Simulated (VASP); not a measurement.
## Li2Se (antifluorite): computed properties

Method: PBEsol GGA, VASP's PBE PAW potentials (set 64) (plane waves; VASP).

```yaml
space_group: Fm-3m (225)
cell: a = b = c = 5.9580 Å, α = β = γ = 90.00°
volume_per_atom: 17.62 Å³/atom
band gap (over mesh and band path): 2.81 eV
smallest direct gap (over mesh and band path): 3.34 eV
hill_bulk_modulus: 34.6 GPa
hill_shear_modulus: 26.9 GPa
Poisson's ratio: 0.191
band_edge_character_without_spin_orbit_coupling: indirect, Γ to X
band_gap_with_spin_orbit_coupling: 2.69 eV
density: 2.92 g/cm³
C11: 67.8 GPa
C12: 18.0 GPa
C44: 28.3 GPa
```

```cif
data_Li8Se4
_chemical_formula_sum 'Li8 Se4'
_space_group_name_H-M_alt 'Fm-3m'
_space_group_IT_number 225
_space_group_name_Hall '-F 4 2 3'
_cell_length_a 5.95797
_cell_length_b 5.95797
_cell_length_c 5.95797
_cell_angle_alpha 90.000
_cell_angle_beta 90.000
_cell_angle_gamma 90.000
loop_
_atom_site_label
_atom_site_type_symbol
_atom_site_symmetry_multiplicity
_atom_site_Wyckoff_symbol
_atom_site_fract_x
_atom_site_fract_y
_atom_site_fract_z
_atom_site_occupancy
Li1 Li 8 c 0.25000 0.25000 0.25000 1
Se1 Se 4 a 0.00000 0.00000 0.00000 1
```
(The calculation used a cell of 3 atoms; values per cell refer to that cell.)

Measured: a 6.002 Å (computed value off by -0.7 %), as given by Syrotyuk et al., Condensed Matter Physics (2015), arXiv:1510.06546. The calculation is for a static lattice, while the measured a holds thermal and zero-point effects, which are part of the difference.

The compound is Li2Se in the antifluorite structure. It was relaxed first. Symmetry was kept, so distortions that lower it aren't found.
